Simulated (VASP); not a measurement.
# HfFe3Si2: a set of VASP runs, part 2 of 5

Aim: see what HfFe3Si2 gives as the level of theory, the job and the settings change. The cell is invented: it takes the structure of a Materials Project entry for FeGe (space group 191 there), with some of its atoms replaced by other elements, volume scaled by an estimate. It may not be a known or stable phase. Left out of this account: 3 further runs (ase eos and density of states: it ended without a result to show; orbitals: starting orbitals for a run that is left out).

VASP 6.6.1, plane waves and PAW; the level of theory is named at each step.

So far, pressure (GPa): step 2 (relaxation of the start cell) 0.0205.

## Step 3: Second relaxation

Level of this step: PBE, spin-polarised from a ferromagnetic start; plane waves and PAW (Hf_pv, Fe, Si); invented cell (VASP).

A relaxation keeps the plane waves of the cell it began with, so it is repeated from the new cell, on a basis made for it. The mesh changes with the cell too.

INCAR

```
SYSTEM = HfFe3Si2
PREC = Accurate
ENCUT = 400
EDIFF = 1E-06
NELM = 100
ISMEAR = -1
SIGMA = 0.05
LREAL = .FALSE.
ALGO = Normal
GGA = PE
ISPIN = 2
MAGMOM = 0 3 3 3 0 0
LMAXMIX = 4
LORBIT = 11
LWAVE = .FALSE.
LCHARG = .FALSE.
KPAR = 2
IBRION = 2
NSW = 60
ISIF = 3
EDIFFG = -0.01
```

POSCAR

```
HfFe3Si2
1.0
    5.1207326134      0.0000000461      0.0000000000
   -2.5603657268      4.4346843805      0.0000000000
    0.0000000000      0.0000000000      3.6476494314
Hf Fe Si
1 3 2
Direct
    0.0000000000      0.0000000000      0.0000000000
    0.5000000000      0.0000000000      0.0000000000
    0.5000000000      0.5000000000      0.0000000000
    0.0000000000      0.5000000000      0.0000000000
    0.3333333300      0.6666666700      0.5000000000
    0.6666666700      0.3333333300      0.5000000000
```

KPOINTS

```
Automatic mesh
0
Gamma
6 6 7
0 0 0
```

The projector-augmented-wave data sets are Hf_pv, Fe and Si (PBE family, release 64).

The run is started by

```console
$ mpirun -np 2 vasp_std
```

The program printed:

```text
[... set-up lines as in an earlier step ...]
 entering main loop
       N       E                     dE             d eps       ncg     rms          rms(c)
DAV:   1     0.271689922272E+03    0.27169E+03   -0.15260E+04  3360   0.122E+03
DAV:   2    -0.287596756121E+02   -0.30045E+03   -0.28830E+03  3360   0.347E+02
DAV:   3    -0.491460436453E+02   -0.20386E+02   -0.19107E+02  4094   0.973E+01
DAV:   4    -0.502618115766E+02   -0.11158E+01   -0.11010E+01  4868   0.214E+01
DAV:   5    -0.502898249417E+02   -0.28013E-01   -0.27992E-01  4492   0.322E+00    0.601E+01
DAV:   6    -0.542603592356E+02   -0.39705E+01   -0.72197E+01  5024   0.972E+01    0.267E+01
DAV:   7    -0.511808766179E+02    0.30795E+01   -0.10349E+02  5270   0.102E+02    0.451E+01
DAV:   8    -0.470505090761E+02    0.41304E+01   -0.14883E+01  5246   0.340E+01    0.138E+01
DAV:   9    -0.466522359921E+02    0.39827E+00   -0.13665E+00  5090   0.104E+01    0.357E+00
DAV:  10    -0.466329981274E+02    0.19238E-01   -0.22295E-01  5230   0.346E+00    0.287E+00
DAV:  11    -0.466575183481E+02   -0.24520E-01   -0.85550E-02  5306   0.165E+00    0.171E+00
DAV:  12    -0.466610963528E+02   -0.35780E-02   -0.19663E-02  5042   0.103E+00    0.123E+00
DAV:  13    -0.466623648354E+02   -0.12685E-02   -0.13057E-02  5234   0.684E-01    0.894E-01
DAV:  14    -0.466663946261E+02   -0.40298E-02   -0.21989E-02  5194   0.965E-01    0.476E-01
DAV:  15    -0.466674622130E+02   -0.10676E-02   -0.18590E-02  5022   0.887E-01    0.145E-01
DAV:  16    -0.466677329471E+02   -0.27073E-03   -0.16656E-03  4824   0.367E-01    0.121E-01
DAV:  17    -0.466677086461E+02    0.24301E-04   -0.12222E-04  5032   0.839E-02    0.807E-02
DAV:  18    -0.466677244258E+02   -0.15780E-04   -0.72762E-05  3780   0.421E-02    0.624E-02
DAV:  19    -0.466677738245E+02   -0.49399E-04   -0.53884E-04  5204   0.173E-01    0.255E-02
DAV:  20    -0.466677799360E+02   -0.61115E-05   -0.21224E-05  3922   0.316E-02    0.135E-02
DAV:  21    -0.466677809232E+02   -0.98720E-06   -0.26091E-06  2502   0.100E-02
   1 F= -.46667781E+02 E0= -.46642747E+02  d E =-.466678E+02  mag=     1.7955
 curvature:   0.00 expect dE= 0.000E+00 dE for cont linesearch  0.000E+00
 trial: gam= 0.00000 g(F)=  0.732E-45 g(S)=  0.940E-02 ort = 0.000E+00 (trialstep = 0.100E+01)
 search vector abs. value=  0.940E-02
 bond charge predicted
       N       E                     dE             d eps       ncg     rms          rms(c)
DAV:   1    -0.467697989299E+02   -0.10202E+00   -0.16180E+00  3758   0.147E+01    0.435E+00
DAV:   2    -0.472458335969E+02   -0.47603E+00   -0.45058E+00  5256   0.208E+01    0.103E+01
DAV:   3    -0.466685254546E+02    0.57731E+00   -0.27342E+00  5156   0.154E+01    0.806E-01
DAV:   4    -0.466684181018E+02    0.10735E-03   -0.55383E-02  3994   0.151E+00    0.581E-01
DAV:   5    -0.466677078536E+02    0.71025E-03   -0.24184E-03  4468   0.266E-01    0.410E-01
DAV:   6    -0.466674069136E+02    0.30094E-03   -0.11128E-03  4448   0.186E-01    0.197E-01
DAV:   7    -0.466674236527E+02   -0.16739E-04   -0.52366E-04  4446   0.114E-01    0.554E-02
DAV:   8    -0.466674513746E+02   -0.27722E-04   -0.17555E-04  4274   0.622E-02    0.210E-02
DAV:   9    -0.466674543147E+02   -0.29401E-05   -0.16191E-05  4538   0.243E-02    0.166E-02
DAV:  10    -0.466674548374E+02   -0.52277E-06   -0.13321E-06  2380   0.740E-03
   2 F= -.46667455E+02 E0= -.46641941E+02  d E =0.326086E-03  mag=     1.8662
[...]
3 F= -.46670038E+02 E0= -.46644762E+02  d E =-.225694E-02  mag=     1.8274
[...]
4 F= -.46670036E+02 E0= -.46644756E+02  d E =-.225492E-02  mag=     1.8278
 curvature:  -0.23 expect dE=-0.599E-04 dE for cont linesearch -0.557E-10
 trial: gam= 0.02721 g(F)=  0.403E-45 g(S)=  0.257E-03 ort = 0.150E-05 (trialstep = 0.899E+00)
 search vector abs. value=  0.264E-03
 bond charge predicted
       N       E                     dE             d eps       ncg     rms          rms(c)
DAV:   1    -0.466706509987E+02   -0.61488E-03   -0.16905E-02  3372   0.792E-01    0.219E-01
DAV:   2    -0.466702985255E+02    0.35247E-03   -0.11199E-03  4932   0.293E-01    0.127E-01
DAV:   3    -0.466704189803E+02   -0.12045E-03   -0.15967E-03  5150   0.424E-01    0.179E-01
DAV:   4    -0.466702020224E+02    0.21696E-03   -0.77280E-04  5210   0.278E-01    0.441E-02
DAV:   5    -0.466702013311E+02    0.69124E-06   -0.24828E-05  4442   0.369E-02    0.200E-02
DAV:   6    -0.466701998683E+02    0.14628E-05   -0.21526E-06  2948   0.113E-02    0.777E-03
DAV:   7    -0.466701996435E+02    0.22486E-06   -0.90854E-07  1878   0.821E-03
   5 F= -.46670200E+02 E0= -.46644725E+02  d E =-.163799E-03  mag=     1.8346
 trial-energy change:   -0.000164  1 .order   -0.000165   -0.000231   -0.000099
 step:   1.5719(harm=  1.5719)  dis= 0.00000  next Energy=   -46.670238 (dE=-0.202E-03)
 reached required accuracy - stopping structural energy minimisation
```

It took 2.1 min on 2 MPI ranks of AMD EPYC 9R14 (Zen 4), shared host; peak memory 0.45 GiB; 4.3 min of CPU time.

Parts of OUTCAR (step 3):

```text
  LATTYP: Found a hexagonal cell.
 ALAT       =     5.1207326134
 C/A-ratio  =     0.7123296034

The static configuration has the point symmetry D_6h.

 Found     28 irreducible k-points:

   k-points           NKPTS =     28   k-points in BZ     NKDIM =     28   number of bands    NBANDS=     30

   dimension x,y,z NGX =    36 NGY =   36 NGZ =   24
   dimension x,y,z NGXF=    72 NGYF=   72 NGZF=   48

   ENCUT  =  400.0 eV  29.40 Ry    5.42 a.u.   8.35  8.35  5.95*2*pi/ulx,y,z

   NELECT =      42.0000    total number of electrons

 E-fermi :   7.0249

 spin component 1
 k-point     1 :       0.0000    0.0000    0.0000
  band No.  band energies     occupation
    ...
     19       6.0111      1.00000
     20       6.3895      1.00000
     21       6.3895      1.00000
     22       6.4257      0.99999
     23       6.6520      0.99942
     24       7.7656      0.00000
     25       8.7682      0.00000
     26       8.7683      0.00000
     27      10.5800      0.00000
     28      10.5800      0.00000
    ...

 k-point     2 :       0.1667    0.0000    0.0000
  band No.  band energies     occupation
    ...
     17       5.7752      1.00000
     18       5.8752      1.00000
     19       6.0378      1.00000
     20       6.2771      1.00000
     21       6.4140      1.00000
     22       7.0728      0.27721
     23       7.1967      0.03119
     24       7.8673      0.00000
     25       8.7905      0.00000
     26       8.8082      0.00000
    ...

 k-point     3 :       0.3333    0.0000    0.0000
  band No.  band energies     occupation
    ...
     17       5.5429      1.00000
     18       5.6632      1.00000
     19       5.9377      1.00000
     20       6.3253      1.00000
     21       6.4295      0.99999
     22       7.3688      0.00103
     23       7.6746      0.00000
     24       8.1254      0.00000
     25       8.8359      0.00000
     26       9.0998      0.00000
    ...

 k-point     4 :       0.5000    0.0000    0.0000
  band No.  band energies     occupation
    ...
     17       5.4476      1.00000
     18       5.5412      1.00000
     19       5.6533      1.00000
     20       6.4380      0.99999
     21       6.5098      0.99997
     22       7.2622      0.00860
     23       7.8255      0.00000
     24       8.2489      0.00000
     25       8.8213      0.00000
     26       9.7341      0.00000
    ...

  Total       -0.0551229     -0.0551229      0.0351980     -0.0000000      0.0000000      0.0000000
  in kB       -1.0585454     -1.0585454      0.6759203     -0.0000001      0.0000000      0.0000000
  external PRESSURE =      -0.4803902 kB  Pullay stress =       0.0000000 kB

  energy-cutoff  :      400.00
  volume of cell :       83.43
      direct lattice vectors                 reciprocal lattice vectors
     5.128435549  0.000000047 -0.000000000     0.194991238  0.112578222  0.000000000
    -2.564217193  4.441355317 -0.000000000    -0.000000002  0.225156495  0.000000000
    -0.000000000 -0.000000000  3.662965343     0.000000000  0.000000000  0.273002856

 POSITION                                       TOTAL-FORCE (eV/Angst)
 -----------------------------------------------------------------------------------
      0.00000     -0.00000      3.66297        -0.000000      0.000000     -0.000000
      2.56422      0.00000      3.66297        -0.000000      0.000000     -0.000000
      1.28211      2.22068      3.66297        -0.000000      0.000000     -0.000000
     -1.28211      2.22068      3.66297        -0.000000      0.000000     -0.000000
      0.00000      2.96090      1.83148        -0.000000      0.000000      0.000000
      2.56422      1.48045      1.83148         0.000000     -0.000000     -0.000000
 -----------------------------------------------------------------------------------
    total drift:                                0.000000      0.000000      0.000000

  FREE ENERGIE OF THE ION-ELECTRON SYSTEM (eV)
  ---------------------------------------------------
  free  energy   TOTEN  =       -46.6701996435 eV

  energy  without entropy=      -46.6192499648  energy(sigma->0) =      -46.64472480

 total charge
# of ion       s       p       d       tot
------------------------------------------
    1        0.423   6.405   1.574   8.403
    2        0.498   0.590   6.536   7.624
    3        0.498   0.590   6.536   7.624
    4        0.498   0.590   6.536   7.624
    5        0.747   0.869   0.000   1.616
    6        0.747   0.869   0.000   1.616
--------------------------------------------------
tot          3.411   9.914  21.183  34.508

 magnetization (x)
# of ion       s       p       d       tot
------------------------------------------
    1       -0.014  -0.025  -0.220  -0.259
    2       -0.000  -0.001   0.753   0.751
    3       -0.000  -0.001   0.753   0.751
    4       -0.000  -0.001   0.753   0.751
    5       -0.008  -0.019   0.000  -0.027
    6       -0.008  -0.019   0.000  -0.027
--------------------------------------------------
tot         -0.031  -0.067   2.039   1.941

[... 2 parts as in an earlier step ...]

[... 11 further parts left out ...]
```

CONTCAR:

```
HfFe3Si2
   1.00000000000000
     5.1284355487861459    0.0000000472431357   -0.0000000000000000
    -2.5642171926908217    4.4413553170905429   -0.0000000000000000
    -0.0000000000000000   -0.0000000000000000    3.6629653431923566
  Hf              Fe              Si
     1     3     2
Direct
     0.0000000000000000    0.0000000000000000    1.0000000000000000
     0.5000000000000000    0.0000000000000000    1.0000000000000000
     0.5000000000000000    0.5000000000000000    1.0000000000000000
     0.0000000000000000    0.5000000000000000    1.0000000000000000
     0.3333333300000021    0.6666666699999979    0.5000000000000000
     0.6666666699999979    0.3333333300000021    0.5000000000000000
```

The magnetic state follows from one typed start and may not be the lowest.

The steps of the relaxation:

| step | energy less that of the first step (eV) | largest force (eV/Å) | pressure (GPa) | volume (Å³) |
| --- | --- | --- | --- | --- |
| 1 | 0.0000 | 0.0000 | 1.18 | 82.83 |
| 2 | 0.0003 | 0.0000 | -1.36 | 84.06 |
| 3 | -0.0023 | 0.0000 | -0.02 | 83.43 |
| 4 | -0.0023 | 0.0000 | -0.04 | 83.44 |
| 5 | -0.0024 | 0.0000 | -0.05 | 83.43 |

| conventional cell, symmetrised | before | after | change |
| --- | --- | --- | --- |
| a (Å) | 5.121 | 5.128 | +0.2 % |
| b (Å) | 5.121 | 5.128 | +0.2 % |
| c (Å) | 3.648 | 3.663 | +0.4 % |
| volume (Å³/atom) | 13.81 | 13.91 | +0.7 % |

Final coordinates:

```cif
data_structure
_symmetry_space_group_name_H-M 'P 1'
_symmetry_Int_Tables_number 1
_cell_length_a 5.1284
_cell_length_b 5.1284
_cell_length_c 3.6630
_cell_angle_alpha 90.000
_cell_angle_beta 90.000
_cell_angle_gamma 120.000
_cell_volume 83.43
loop_
_atom_site_label
_atom_site_type_symbol
_atom_site_fract_x
_atom_site_fract_y
_atom_site_fract_z
_atom_site_occupancy
Hf1 Hf 0.00000 0.00000 0.00000 1
Fe2 Fe 0.50000 0.00000 0.00000 1
Fe3 Fe 0.50000 0.50000 0.00000 1
Fe4 Fe 0.00000 0.50000 0.00000 1
Si5 Si 0.33333 0.66667 0.50000 1
Si6 Si 0.66667 0.33333 0.50000 1
```

This step gave:

```
irreducible k points                              : 28
free energy (TOTEN)                               : -46.67 eV
energy at zero smearing                           : -46.64 eV
Fermi energy                                      : 7.025 eV
pressure                                          : -0.04804 GPa
moment of the cell, from the last line of the log : 1.835 μB
SCF cycles over all ionic steps                   : 51
```

Spin moment in the PAW sphere by atom:

| atom | spin moment in the PAW sphere (μB) |
| --- | --- |
| Hf1 | -0.259 |
| Fe2 | 0.751 |
| Fe3 | 0.751 |
| Fe4 | 0.751 |
| Si5 | -0.027 |
| Si6 | -0.027 |

It ends with forces that vanish by symmetry and a pressure of -0.05 GPa.

(Part 2 of 5 ends here.)

[Lines on the potential files, build, host, timing and source positions are cut from VASP's logs without a mark.]

[Logs are printed without paths, hosts, clocks, repeated set-up lines and the standing remarks that a program may print on its own settings, such as how far it seeks lower states.]

[Hosts, paths, dates, database ids (printed as entryN), source tags and the programs' standing remarks are cut or masked in the printed files.]

[A measured line is paired with the nearest computed mode of its activity, which favours agreement.]

[In band tables of VASP the shares of atoms and orbitals are scaled to a sum of 1 inside the atoms' spheres.]
